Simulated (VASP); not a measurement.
# Cu2O (Cuprite) with PBE: from relaxation to properties, part 4 of 7

How well does PBE reproduce what experiment finds for Cu2O (Cuprite)? The cell is relaxed first, and properties follow on it. The start is a cell from a database of measured crystal structures.

VASP 6.6.1, plane waves and PAW; the level of theory is named at each step.

So far, least gap on mesh and path (eV): step 5 (band structure (PBE)) 0.466. The relaxed cell has a = 4.308 Å (conventional setting).

### Step 7. Zone-centre phonons (PBE)

Level of this step: PBE; plane waves and PAW (Cu, O) (VASP).

Zone-centre modes test whether the atoms sit at a minimum within this cell. IBRION = 8 takes the force constants from linear response, which needs tightly converged orbitals.

The input, INCAR:

```
SYSTEM = Cu2O
PREC = Accurate
ENCUT = 520
EDIFF = 1E-08
NELM = 100
ISMEAR = 0
SIGMA = 0.05
LREAL = .FALSE.
ALGO = Normal
GGA = PE
NBANDS = 34
LASPH = .TRUE.
LORBIT = 11
LWAVE = .FALSE.
LCHARG = .FALSE.
KPAR = 4
IBRION = 8
ISIF = 2
```

The input, POSCAR:

```
Cu2O
1.0
    4.3078385414      0.0000000000      0.0000000000
    0.0000000000      4.3078385414      0.0000000000
    0.0000000000      0.0000000000      4.3078385414
Cu O
4 2
Direct
    0.2500000000      0.2500000000      0.2500000000
    0.2500000000      0.7500000000      0.7500000000
    0.7500000000      0.7500000000      0.2500000000
    0.7500000000      0.2500000000      0.7500000000
    0.0000000000      0.0000000000      0.0000000000
    0.5000000000      0.5000000000      0.5000000000
```

The input, KPOINTS:

```
Automatic mesh
0
Gamma
5 5 5
0 0 0
```

PAW data sets: Cu and O (PBE family, release 64).

Run with:

```console
$ mpirun -np 4 vasp_std
```

What it wrote:

```text
[... set-up lines as in an earlier step ...]
 entering main loop
       N       E                     dE             d eps       ncg     rms          rms(c)
[... 13 cycles as in an earlier step ...]
DAV:  14    -0.272866902729E+02    0.88210E-06   -0.10321E-05   802   0.686E-02    0.264E-03
DAV:  15    -0.272866902272E+02    0.45617E-07   -0.16514E-06   982   0.199E-02    0.156E-03
DAV:  16    -0.272866902045E+02    0.22742E-07   -0.23571E-07   952   0.528E-03    0.252E-04
DAV:  17    -0.272866902282E+02   -0.23734E-07   -0.89036E-09   448   0.116E-03    0.198E-04
DAV:  18    -0.272866902371E+02   -0.88658E-08   -0.86639E-09   394   0.159E-03
   1 F= -.27286690E+02 E0= -.27286690E+02  d E =-.928692E-12
 Linear response reoptimize wavefunctions to high precision
DAV:   1    -0.272866902381E+02   -0.10159E-08   -0.19371E-09   400   0.467E-04
DAV:   2    -0.272866902381E+02    0.10004E-10   -0.84635E-10   394   0.299E-04
 Linear response DOF=           2
 Linear response progress:
  Degree of freedom:   1/  2
       N       E                     dE             d eps       ncg     rms          rms(c)
RMM:   1    -0.248281901545E+00   -0.24828E+00   -0.28446E-01  4091   0.622E+00
RMM:   2    -0.243091549940E+00    0.51904E-02   -0.11737E-02  3391   0.121E+00    0.150E-01
RMM:   3    -0.243483275952E+00   -0.39173E-03   -0.27997E-03  3987   0.337E-01    0.945E-02
RMM:   4    -0.243732273342E+00   -0.24900E-03   -0.34101E-04  3979   0.127E-01    0.140E-02
RMM:   5    -0.243729381847E+00    0.28915E-05   -0.26220E-05  4088   0.283E-02    0.689E-03
RMM:   6    -0.243726083779E+00    0.32981E-05   -0.21238E-06  3859   0.897E-03    0.411E-03
RMM:   7    -0.243731726222E+00   -0.56424E-05   -0.24237E-07  3438   0.961E-03    0.251E-03
RMM:   8    -0.243732380855E+00   -0.65463E-06   -0.82582E-07  3390   0.656E-03    0.412E-04
RMM:   9    -0.243729476823E+00    0.29040E-05   -0.14261E-07  4239   0.209E-03    0.257E-04
RMM:  10    -0.243728796006E+00    0.68082E-06   -0.44683E-09  4283   0.495E-04    0.182E-04
RMM:  11    -0.243727839170E+00    0.95684E-06   -0.31721E-08  4345   0.312E-04    0.692E-05
RMM:  12    -0.243727651611E+00    0.18756E-06    0.18700E-08  3864   0.202E-04    0.292E-05
RMM:  13    -0.243727532077E+00    0.11953E-06   -0.12666E-08  4554   0.177E-04    0.120E-05
RMM:  14    -0.243727465731E+00    0.66346E-07    0.22661E-08  4190   0.154E-04    0.929E-06
RMM:  15    -0.243727450816E+00    0.14915E-07    0.10602E-08  4387   0.150E-04    0.508E-06
RMM:  16    -0.243727416294E+00    0.34522E-07   -0.14392E-08  5035   0.147E-04    0.911E-07
RMM:  17    -0.243727420549E+00   -0.42546E-08    0.16470E-09  5170   0.142E-04    0.115E-06
 first order change of Fermi-energy  -0.12011E-03
 force on displaced ion       1 direction 1 :  -8.771  -7.139  -7.139
 Linear response progress:
  Degree of freedom:   2/  2
       N       E                     dE             d eps       ncg     rms          rms(c)
RMM:   1    -0.370818731622E+00   -0.37082E+00    0.49426E-01  3929   0.468E+00
RMM:   2    -0.364341232291E+00    0.64775E-02   -0.20495E-02  2100   0.168E+00    0.142E-01
RMM:   3    -0.366469562336E+00   -0.21283E-02   -0.83347E-03  2519   0.586E-01    0.747E-02
RMM:   4    -0.367012586926E+00   -0.54302E-03   -0.10021E-03  2264   0.332E-01    0.835E-02
RMM:   5    -0.367769903130E+00   -0.75732E-03   -0.40439E-04  2261   0.198E-01    0.172E-02
RMM:   6    -0.367870438344E+00   -0.10054E-03   -0.23927E-04  2943   0.752E-02    0.887E-03
RMM:   7    -0.367836753301E+00    0.33685E-04   -0.73453E-06  2759   0.167E-02    0.776E-03
RMM:   8    -0.367818695997E+00    0.18057E-04   -0.19036E-06  2830   0.898E-03    0.191E-03
RMM:   9    -0.367800716149E+00    0.17980E-04   -0.69540E-07  2932   0.419E-03    0.685E-04
RMM:  10    -0.367795969598E+00    0.47466E-05   -0.20200E-07  2969   0.161E-03    0.489E-04
RMM:  11    -0.367794373861E+00    0.15957E-05   -0.88042E-08  2502   0.672E-04    0.142E-04
RMM:  12    -0.367794235327E+00    0.13853E-06   -0.58486E-08  2842   0.368E-04    0.692E-05
RMM:  13    -0.367794377119E+00   -0.14179E-06   -0.76010E-08  2978   0.293E-04    0.279E-05
RMM:  14    -0.367794270249E+00    0.10687E-06   -0.49237E-08  2808   0.218E-04    0.179E-05
RMM:  15    -0.367794119424E+00    0.15082E-06   -0.43879E-08  3216   0.213E-04    0.375E-06
RMM:  16    -0.367794070596E+00    0.48828E-07   -0.52263E-08  3382   0.204E-04    0.318E-06
RMM:  17    -0.367794112597E+00   -0.42001E-07   -0.45357E-08  3393   0.198E-04    0.361E-07
RMM:  18    -0.367794115531E+00   -0.29342E-08   -0.47033E-08  3582   0.195E-04    0.410E-07
 first order change of Fermi-energy   0.67163E-04
 force on displaced ion       5 direction 1 : -15.792  -0.000  -0.000
 Linear response finished
```

Elapsed: 61 s, on 4 MPI ranks of Intel Xeon 6975P-C (Granite Rapids), shared host; peak memory 1.4 GiB.

Parts of OUTCAR (step 7):

```text
   NELECT =      56.0000    total number of electrons

  Total        0.0165791      0.0165791      0.0165791     -0.0000000     -0.0000000      0.0000000
  in kB        0.3322719      0.3322719      0.3322719     -0.0000000     -0.0000000      0.0000000
  external PRESSURE =       0.3322719 kB  Pullay stress =       0.0000000 kB

 POSITION                                       TOTAL-FORCE (eV/Angst)
 -----------------------------------------------------------------------------------
      1.07696      1.07696      1.07696         0.000000     -0.000000     -0.000000
      1.07696      3.23088      3.23088        -0.000000     -0.000000      0.000000
      3.23088      3.23088      1.07696         0.000000      0.000000      0.000000
      3.23088      1.07696      3.23088        -0.000000      0.000000      0.000000
      0.00000      0.00000      0.00000         0.000000     -0.000000     -0.000000
      2.15392      2.15392      2.15392         0.000000     -0.000000     -0.000000
 -----------------------------------------------------------------------------------
    total drift:                               -0.000000      0.000000      0.000000

 Eigenvectors and eigenvalues of the dynamical matrix
 ----------------------------------------------------

   1 f  =   18.275397 THz   114.827708 2PiTHz  609.601636 cm-1    75.580936 meV
             X         Y         Z           dx          dy          dz
      1.076960  1.076960  1.076960    -0.052134   -0.090190   -0.063926
      1.076960  3.230879  3.230879     0.179899   -0.194370   -0.168107
      3.230879  3.230879  1.076960    -0.052134   -0.090190    0.063926
      3.230879  1.076960  3.230879     0.179899   -0.194370    0.168107
      0.000000  0.000000  0.000000    -0.254695    0.567264    0.000000
      2.153919  2.153919  2.153919    -0.254695    0.567264    0.000000

   2 f  =   18.275397 THz   114.827708 2PiTHz  609.601636 cm-1    75.580936 meV
             X         Y         Z           dx          dy          dz
      1.076960  1.076960  1.076960    -0.127174   -0.127174   -0.155964
      1.076960  3.230879  3.230879     0.127174   -0.127174   -0.155964
      3.230879  3.230879  1.076960     0.127174    0.127174   -0.155964
      3.230879  1.076960  3.230879    -0.127174    0.127174   -0.155964
      0.000000  0.000000  0.000000    -0.000000   -0.000000    0.621818
      2.153919  2.153919  2.153919    -0.000000   -0.000000    0.621818

   3 f  =   18.275397 THz   114.827708 2PiTHz  609.601636 cm-1    75.580936 meV
             X         Y         Z           dx          dy          dz
      1.076960  1.076960  1.076960     0.194370    0.179899    0.168107
      1.076960  3.230879  3.230879     0.090190   -0.052134   -0.063926
      3.230879  3.230879  1.076960     0.194370    0.179899   -0.168107
      3.230879  1.076960  3.230879     0.090190   -0.052134    0.063926
      0.000000  0.000000  0.000000    -0.567264   -0.254695   -0.000000
      2.153919  2.153919  2.153919    -0.567264   -0.254695   -0.000000

   4 f  =   14.900664 THz    93.623636 2PiTHz  497.032666 cm-1    61.624169 meV
             X         Y         Z           dx          dy          dz
      1.076960  1.076960  1.076960    -0.000000   -0.000000   -0.000000
      1.076960  3.230879  3.230879     0.000000   -0.000000   -0.000000
      3.230879  3.230879  1.076960    -0.000000    0.000000   -0.000000
      3.230879  1.076960  3.230879     0.000000   -0.000000    0.000000
      0.000000  0.000000  0.000000    -0.118594    0.691785    0.085839
      2.153919  2.153919  2.153919     0.118594   -0.691785   -0.085839

   5 f  =   14.900664 THz    93.623636 2PiTHz  497.032666 cm-1    61.624169 meV
             X         Y         Z           dx          dy          dz
      1.076960  1.076960  1.076960    -0.000000   -0.000000   -0.000000
      1.076960  3.230879  3.230879    -0.000000   -0.000000    0.000000
      3.230879  3.230879  1.076960     0.000000   -0.000000    0.000000
[...]
1.076960  3.230879  3.230879     0.288675   -0.288675   -0.288675
      3.230879  3.230879  1.076960    -0.288675   -0.288675    0.288675
      3.230879  1.076960  3.230879    -0.288675    0.288675   -0.288675
      0.000000  0.000000  0.000000    -0.000000   -0.000000   -0.000000
      2.153919  2.153919  2.153919    -0.000000    0.000000    0.000000

   8 f  =    4.315443 THz    27.114726 2PiTHz  143.947675 cm-1    17.847229 meV
             X         Y         Z           dx          dy          dz
      1.076960  1.076960  1.076960     0.318277    0.278829   -0.125571
      1.076960  3.230879  3.230879    -0.300140    0.378533   -0.025867
      3.230879  3.230879  1.076960    -0.333092   -0.372539    0.007084
      3.230879  1.076960  3.230879     0.351228   -0.272835   -0.092619
      0.000000  0.000000  0.000000    -0.036234   -0.011975    0.236716
      2.153919  2.153919  2.153919    -0.036234   -0.011975    0.236716

   9 f  =    4.315443 THz    27.114726 2PiTHz  143.947675 cm-1    17.847229 meV
             X         Y         Z           dx          dy          dz
      1.076960  1.076960  1.076960    -0.132200    0.367752    0.180684
      1.076960  3.230879  3.230879     0.021035   -0.243364   -0.430433
      3.230879  3.230879  1.076960    -0.213859    0.286093   -0.195538
      3.230879  1.076960  3.230879     0.102695   -0.325024    0.415579
      0.000000  0.000000  0.000000     0.222088   -0.085364    0.029676
      2.153919  2.153919  2.153919     0.222088   -0.085364    0.029676

  10 f  =    4.315443 THz    27.114726 2PiTHz  143.947675 cm-1    17.847229 meV
             X         Y         Z           dx          dy          dz
      1.076960  1.076960  1.076960    -0.320121   -0.090924   -0.415740
      1.076960  3.230879  3.230879     0.361563    0.136899   -0.187918
      3.230879  3.230879  1.076960    -0.254104   -0.024906    0.427749
      3.230879  1.076960  3.230879     0.295546    0.202916    0.199927
      0.000000  0.000000  0.000000    -0.082794   -0.223742   -0.023992
      2.153919  2.153919  2.153919    -0.082794   -0.223742   -0.023992

  11 f  =    2.497188 THz    15.690295 2PiTHz   83.297224 cm-1    10.327535 meV
             X         Y         Z           dx          dy          dz
      1.076960  1.076960  1.076960    -0.295064   -0.096810    0.391874
      1.076960  3.230879  3.230879    -0.295064    0.096810   -0.391874
      3.230879  3.230879  1.076960     0.295064    0.096810    0.391874
      3.230879  1.076960  3.230879     0.295064   -0.096810   -0.391874
      0.000000  0.000000  0.000000    -0.000000   -0.000000    0.000000
      2.153919  2.153919  2.153919    -0.000000   -0.000000    0.000000

  12 f  =    2.497188 THz    15.690295 2PiTHz   83.297224 cm-1    10.327535 meV
             X         Y         Z           dx          dy          dz
      1.076960  1.076960  1.076960    -0.282141    0.396604   -0.114462
      1.076960  3.230879  3.230879    -0.282141   -0.396604    0.114462
      3.230879  3.230879  1.076960     0.282141   -0.396604   -0.114462
      3.230879  1.076960  3.230879     0.282141    0.396604    0.114462
      0.000000  0.000000  0.000000    -0.000000   -0.000000    0.000000
      2.153919  2.153919  2.153919    -0.000000   -0.000000   -0.000000

  13 f  =    2.071415 THz    13.015084 2PiTHz   69.094965 cm-1     8.566680 meV
             X         Y         Z           dx          dy          dz
      1.076960  1.076960  1.076960     0.452329   -0.333374   -0.118954
      1.076960  3.230879  3.230879    -0.452329   -0.332022   -0.120306
      3.230879  3.230879  1.076960    -0.213068    0.332022    0.118954
      3.230879  1.076960  3.230879     0.213068    0.333374    0.120306
      0.000000  0.000000  0.000000    -0.000000   -0.000000    0.000000
      2.153919  2.153919  2.153919    -0.000000   -0.000000    0.000000
    [... 43 further lines ...]
      0.000000  0.000000  0.000000     0.236249   -0.003882    0.004737
      2.153919  2.153919  2.153919     0.236249   -0.003882    0.004737

 ELASTIC MODULI CONTR FROM IONIC RELAXATION (kBar)
 Direction    XX          YY          ZZ          XY          YZ          ZX
 --------------------------------------------------------------------------------
 XX          -0.0000      0.0000      0.0000      0.0000     -0.0000     -0.0000
 YY           0.0000     -0.0000      0.0000      0.0000      0.0000      0.0000
 ZZ           0.0000      0.0000     -0.0000     -0.0000      0.0000     -0.0000
 XY           0.0000      0.0000     -0.0000   -545.2024     -0.0000      0.0000
 YZ          -0.0000      0.0000      0.0000     -0.0000   -545.2024     -0.0000
 ZX          -0.0000      0.0000     -0.0000      0.0000      0.0000   -545.2024
 --------------------------------------------------------------------------------

[... 9 parts as in an earlier step ...]

[... 2 further parts left out ...]
```

Energies printed during the response cycles are not total energies of the cell.

Numbers from this step:

- bands: 34
- irreducible k-points: 10
- pressure of the cell: 0.03323 GPa
- largest force of the cell: 0 eV/Å
- Fermi energy: 4.631 eV

Transverse limit, no LO-TO splitting. Modes at Γ, with each element's share of the kinetic energy:

| mode | frequency (cm⁻¹) | symmetry | Cu % | O % |
| --- | --- | --- | --- | --- |
| 1 | -0.1 | acoustic | 89 | 11 |
| 2 | -0.1 | acoustic | 89 | 11 |
| 3 | -0.1 | acoustic | 89 | 11 |
| 4 | 69.1 | T2u | 100 | 0 |
| 5 | 69.1 | T2u | 100 | 0 |
| 6 | 69.1 | T2u | 100 | 0 |
| 7 | 83.3 | Eu | 100 | 0 |
| 8 | 83.3 | Eu | 100 | 0 |
| 9 | 143.9 | T1u | 89 | 11 |
| 10 | 143.9 | T1u | 89 | 11 |
| 11 | 143.9 | T1u | 89 | 11 |
| 12 | 338.3 | A2u | 100 | 0 |
| 13 | 497.0 | T2g | 0 | 100 |
| 14 | 497.0 | T2g | 0 | 100 |
| 15 | 497.0 | T2g | 0 | 100 |
| 16 | 609.6 | T1u | 23 | 77 |
| 17 | 609.6 | T1u | 23 | 77 |
| 18 | 609.6 | T1u | 23 | 77 |

Displacements in mode 4 (69.1 cm⁻¹), the largest set to 1:
```
Cu1 -0.13 -0.87  1.00
Cu2  0.13  0.73 -0.60
Cu3 -0.27 -0.73 -1.00
Cu4  0.27  0.87  0.60
O5   0.00  0.00  0.00
O6   0.00  0.00  0.00
```

Displacements in mode 9 (143.9 cm⁻¹), the largest set to 1:
```
Cu1 -0.72 -0.20 -0.93
Cu2  0.81  0.31 -0.42
Cu3 -0.57 -0.06  0.96
Cu4  0.66  0.46  0.45
O5  -0.37 -1.00 -0.11
O6  -0.37 -1.00 -0.11
```

The three acoustic modes lie within 0.1 cm⁻¹ of zero, and all others are real. By the characters of their eigenvectors the optical modes sort into (cm⁻¹) Raman active: T2g 497; infrared active: T1u 144, T1u 610; silent: T2u 69, Eu 83, A2u 338. With a centre of inversion no mode is active in both.

(Part 4 of 7 ends here.)

[Lines on the potential files, build, host, timing and source positions are cut from VASP's logs without a mark.]

[Logs are printed without paths, hosts, clocks, repeated set-up lines and the standing remarks that a program may print on its own settings, such as how far it seeks lower states.]

[Hosts, paths, dates, database ids (printed as entryN), source tags and the programs' standing remarks are cut or masked in the printed files.]

[A measured line is paired with the nearest computed mode of its activity, which favours agreement.]

[In band tables of VASP the shares of atoms and orbitals are scaled to a sum of 1 inside the atoms' spheres.]
